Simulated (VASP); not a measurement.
# CdI2 in VASP: a series of runs

CdI2 is run at these levels: PBEsol+D3(BJ); tasks: single point, relaxation of the atoms.

Everything below comes from runs of VASP 6.6.1. Logs are shortened: lines on timing, memory, paths and dates and some standing lists are left out, and cuts for length are marked.

### 1 The cell of the first run

The cell holds a slab with vacuum, 3 atoms: a = 4.329 Å, b = 4.329 Å, c = 18.419 Å, α = 90.00°, β = 90.00°, γ = 120.00°.

### 2 Single point, PBEsol+D3(BJ)

INCAR

```
PREC = Accurate
ENCUT = 400
EDIFF = 1E-6
ISMEAR = -1
SIGMA = 0.02
LREAL = F
LASPH = T
NELM = 120
ALGO = Normal
ISIF = 2
LWAVE = F
LCHARG = F
GGA = PS
IVDW = 12
NBANDS = 20
GGA_COMPAT = F
NELMDL = -8
```

KPOINTS

```
regular mesh
0
Gamma
  6 6 1
```

POSCAR

```
CdI2
1.0
    4.3288800002      0.0000000000      0.0000000000
   -2.1644400001      3.7489200501      0.0000000000
    0.0000000000      0.0000000000     18.4185256000
I Cd
2 1
Direct
    0.3333333333      0.6666666667      0.5895050502
    0.6666666667      0.3333333333      0.4104949498
    0.0000000000      0.0000000000      0.5000000000
```

Potentials or basis: VASP PAW PBE potentials, release 64 (I, Cd).

The run is started by

```sh
$ cat potpaw_PBE.64/I/POTCAR potpaw_PBE.64/Cd/POTCAR > POTCAR
$ mpirun -np 1 vasp_std > vasp.out
```

OUTCAR:

```text
PREC = Accurate
   ENCUT = 400
   EDIFF = 1E-6
   ISMEAR = -1
   LREAL = F
   LASPH = T
   NELM = 120
   ISIF = 2
   GGA = PS
   IVDW = 12
   NELMDL = -8
 IVDW          = 12

 ion  position               nearest neighbor table
   1  0.333  0.667  0.590-   3 2.99   3 2.99   3 2.99
   2  0.667  0.333  0.410-   3 2.99   3 2.99   3 2.99
   3  0.000  0.000  0.500-   1 2.99   2 2.99   1 2.99   2 2.99   2 2.99   1 2.99

  LATTYP: Found a hexagonal cell.
 ALAT       =     4.3288800002
 C/A-ratio  =     4.2548016113

  Lattice vectors:

 A1 = (   4.3288800002,   0.0000000000,   0.0000000000)
 A2 = (  -2.1644400001,   3.7489200501,   0.0000000000)
 A3 = (   0.0000000000,   0.0000000000,  18.4185256000)

Analysis of symmetry for initial positions (statically):
=====================================================================
 Subroutine PRICEL returns:
 Original cell was already a primitive cell.

 Routine SETGRP: Setting up the symmetry group for a
 hexagonal supercell.

 Subroutine GETGRP returns: Found 12 space group operations
 (whereof 12 operations were pure point group operations)
 out of a pool of 24 trial point group operations.

The static configuration has the point symmetry D_3d.

Analysis of symmetry for dynamics (positions and initial velocities):
=====================================================================
 Subroutine PRICEL returns:
 Original cell was already a primitive cell.

 Routine SETGRP: Setting up the symmetry group for a
 hexagonal supercell.

 Subroutine GETGRP returns: Found 12 space group operations
 (whereof 12 operations were pure point group operations)
 out of a pool of 24 trial point group operations.

The dynamic configuration has the point symmetry D_3d.

 Subroutine INISYM returns: Found 12 space group operations
 (whereof 12 operations are pure point group operations),
 and found     1 'primitive' translations

----------------------------------------------------------------------------------------

                                     Primitive cell

  volume of cell :     298.9073

  direct lattice vectors                    reciprocal lattice vectors
     4.328880000  0.000000000  0.000000000     0.231006634  0.133371743  0.000000000
    -2.164440000  3.748920050  0.000000000     0.000000000  0.266743485  0.000000000
     0.000000000  0.000000000 18.418525600     0.000000000  0.000000000  0.054293162

  length of vectors
     4.328880000  4.328880000 18.418525600     0.266743485  0.266743485  0.054293162
[... 62 lines left out ...]
   LASPH  =      T    aspherical Exc in radial PAW
   ENCUT  =  400.0 eV  29.40 Ry    5.42 a.u.   7.06  7.06 30.04*2*pi/ulx,y,z
   NELM   =    120;   NELMIN=  2; NELMDL= -8     # of ELM steps
   EDIFF  = 0.1E-05   stopping-criterion for ELM
   LREAL  =      F    real-space projection
   EDIFFG = 0.1E-04   stopping-criterion for IOM
   NSW    =      0    number of steps for IOM
   IBRION =     -1    ionic relax: 0-MD 1-quasi-New 2-CG
   NFREE  =      0    steps in history (QN), initial steepest desc. (CG)
   ISIF   =      2    stress and relaxation
   ISYM   =      2    0-nonsym 1-usesym 2-fastsym
   POTIM  = 0.5000    time-step for ionic-motion
   TEBEG  =    0.0;   TEEND  =   0.0 temperature during run
   PSTRESS=    0.0 pullay stress
   NELECT =      26.0000    total number of electrons
   NUPDOWN=      -1.0000    fix difference up-down
   EMIN   =  10.00;   EMAX   =-10.00  energy-range for DOS
   EFERMI =   0.00;   METHOD = LEGACY
   ISMEAR =    -1;   SIGMA  =   0.02  broadening in eV -4-tet -1-fermi 0-gaus
   EFERMI_NEDOS =   21; number of points for ismear=-14 and -15
   IALGO  =     38    algorithm
   IMIX   =      4    mixing-type and parameters
     AMIX     =   0.40;   BMIX     =  1.00
     AMIX_MAG =   1.60;   BMIX_MAG =  1.00
  volume/ion in A,a.u.               =      99.64       672.38
  Fermi-wavevector in a.u.,A,eV,Ry     =   0.725360  1.370732  7.158671  0.526147
  Thomas-Fermi vector in A             =   1.816062
   LORBIT       =      0    0 simple, 1 ext, 2 COOP (PROOUT), +10 PAW based schemes
   GGA     = PS    functional components
   LHFCALC =     F    Hartree Fock is set to
   AEXX    =    0.0000 exact exchange contribution
   IVDW    =    12    specifies the selected vdW correction
   LEPSILON=     F    determine dielectric tensor
   LRPA    =     F    only Hartree local field effects (RPA)
 non-spin polarized calculation
  energy-cutoff  :      400.00
  volume of cell :      298.91
 maximum number of plane-waves:      5487
   NGX = 15   NGY = 15   NGZ = 61

 number of electron      26.0000000 magnetization

 Free energy of the ion-electron system (eV)
  ---------------------------------------------------
  ext. energy  EPLUGINS =         0.00000000
  ---------------------------------------------------
  free energy    TOTEN  =        -6.32545568 eV

  energy without entropy =       -6.32545568  energy(sigma->0) =       -6.32545568

 E-fermi :  -3.0451     XC(G=0):  -3.5807

 val. band max:       -3.5229610674   @ k =   0.1667   0.0000   0.0000
 cond. band min:      -0.9679697894   @ k =   0.5000   0.0000   0.0000
 fundamental gap:      2.5549912779
 Fermi energy:        -3.0450918593

 k-point     1 :       0.0000    0.0000    0.0000
  band No.  band energies     occupation
      1     -15.3833      2.00000
      2     -14.8152      2.00000
      3     -10.9249      2.00000
      4     -10.9249      2.00000
      5     -10.7887      2.00000
      6     -10.7161      2.00000
[... 150 lines left out ...]
     19       4.7742      0.00000
     20       4.7841      0.00000

------------------------ aborting loop because EDIFF is reached ----------------------------------------

 Edisp (eV)   -0.60720

 E8    (eV) :    -0.4196

  FORCE on cell =-STRESS in cart. coord.  units (eV):
  Direction    XX          YY          ZZ          XY          YZ          ZX
  --------------------------------------------------------------------------------------
  -------------------------------------------------------------------------------------
  Total      -1.43628    -1.43628    -0.12527    -0.00000     0.00000     0.00000
  in kB      -7.69861    -7.69861    -0.67146    -0.00000     0.00000     0.00000
  external pressure =       -5.36 kB  Pullay stress =        0.00 kB

 VOLUME and BASIS-vectors are now :
 -----------------------------------------------------------------------------
  energy-cutoff  :      400.00
  volume of cell :      298.91
      direct lattice vectors                 reciprocal lattice vectors
     4.328880000  0.000000000  0.000000000     0.231006634  0.133371743  0.000000000
    -2.164440000  3.748920050  0.000000000     0.000000000  0.266743485  0.000000000
     0.000000000  0.000000000 18.418525600     0.000000000  0.000000000  0.054293162

 POSITION                                       TOTAL-FORCE (eV/Angst)
 -----------------------------------------------------------------------------------
     -0.00000      2.49928     10.85781         0.000000      0.000000      0.005934
      2.16444      1.24964      7.56071         0.000000     -0.000000     -0.005934
      0.00000      0.00000      9.20926        -0.000000      0.000000      0.000000
 -----------------------------------------------------------------------------------
    total drift:                                0.000000     -0.000000     -0.000000

  FREE ENERGIE OF THE ION-ELECTRON SYSTEM (eV)
  ---------------------------------------------------
  free  energy   TOTEN  =        -6.9326574919 eV

  energy  without entropy=       -6.9326574919  energy(sigma->0) =       -6.93265749
```

stdout:

```text
POSCAR found type information on POSCAR I Cd
 POSCAR found :  2 types and       3 ions
 scaLAPACK will be used
 -----------------------------------------------------------------------------
|                                                                             |
|                                                                             |
|     You enforced a specific xc type in the INCAR file but a different       |
|     I HOPE YOU KNOW WHAT YOU ARE DOING!                                     |
|                                                                             |
 -----------------------------------------------------------------------------

 LDA part: xc-table for (Slater+PW92), standard interpolation
 POSCAR, INCAR and KPOINTS ok, starting setup
 FFT: planning ... GRIDC
 FFT: planning ... GRID_SOFT
 FFT: planning ... GRID
 WAVECAR not read
 entering main loop
```

It took 42 s on 1 thread of AMD EPYC 7R43 (Zen 3), shared host; peak memory 0.25 GiB.

Results:

```yaml
Free_energy: -6.9327 eV
Largest_force: 0.006 eV/Å
Band_gap_on_the_k_mesh: 2.56 eV, indirect (least direct gap 2.69 eV)
Dispersion_energy_per_atom: -0.202 eV
```

Forces on the atoms (eV/Å):
```
I    0.000  0.000  0.006
I    0.000  0.000 -0.006
Cd   0.000  0.000  0.000
```

Caveat: the PAW data sets were made with another functional, which shifts forces and pressure a little; spin-orbit coupling is left out, which moves the levels of the heavy elements.

### 3 Relaxation of the atoms, PBEsol+D3(BJ)

INCAR

```
SYSTEM = CdI2
PREC = Accurate ; ENCUT = 450
EDIFF = 1E-7 ; ISMEAR = -1
SIGMA = 0.02 ; LREAL = .False.
LASPH = .True. ; NELM = 120
ALGO = Normal ; ISIF = 2
LWAVE = .False. ; LCHARG = .False.
GGA = PS ; IVDW = 12
IBRION = 2 ; NSW = 65
EDIFFG = -0.03 ; GGA_COMPAT = .False.
NELMIN = 4 ; NELMDL = -8
```

KPOINTS

```
regular mesh
0
Gamma
  6 6 1
  0 0 0
```

POSCAR

```
CdI2
1.0
    4.3288800000      0.0000000000      0.0000000000
   -2.1644400000      3.7489200503      0.0000000000
    0.0000000000      0.0000000000     18.4185256000
I Cd
2 1
Direct
    0.3333333330      0.6666666670      0.5928012830
    0.6666666670      0.3333333330      0.4071987170
    0.0000000000      0.0000000000      0.5000000000
```

Potentials or basis: VASP PAW PBE potentials, release 64 (I, Cd).

The run is started by

```sh
$ cat potpaw_PBE.64/I/POTCAR potpaw_PBE.64/Cd/POTCAR > POTCAR
$ mpirun -np 1 vasp_std > vasp.out
```

It took 2.2 min on 1 thread of AMD EPYC 7R43 (Zen 3), shared host; peak memory 0.32 GiB.

The run converged. Its results:

```
Free energy                  : -6.9335 eV
Energy gained by relaxing    : 5.5 meV/atom
Ionic steps                  : 3
Largest force after relaxing : 0.029 eV/Å
Band gap on the k mesh       : 2.54 eV, indirect (least direct gap 2.68 eV)
Dispersion energy per atom   : -0.202 eV
```

Forces in eV/Å, atoms in the order of the input:
```
I    0.000  0.000 -0.029
I    0.000  0.000  0.029
Cd   0.000  0.000  0.000
```

Step by step:
```
step  energy change (eV)  largest force (eV/Å)  pressure (GPa)
   1              0.0000                0.2773           -0.85
   2             -0.0066                0.2176           -0.77
   3             -0.0166                0.0291           -0.53
```

Final structure:
```
I Cd
1.0
     4.32888    0.00000    0.00000
    -2.16444    3.74892    0.00000
     0.00000    0.00000   18.41853
I Cd
2 1
Cartesian
  0.0000 2.4993 10.8650
  2.1644 1.2496 7.5535
  0.0000 0.0000 9.2093
```

Levels at points of the mesh, in eV from the valence-band top:
```
           k point  band 10  band 11  band 12  band 13  band 14  band 15  band 16  band 17
(0.00, 0.00, 0.00)    -0.30    -0.30    -0.03    -0.03     2.81     4.36     6.12     6.19
(0.50, 0.00, 0.00)    -1.37    -1.32    -0.31    -0.13     2.54     5.14     6.44     6.59
```

Caveat: the PAW data sets were made with another functional, which shifts forces and pressure a little; spin-orbit coupling is left out, which moves the levels of the heavy elements.
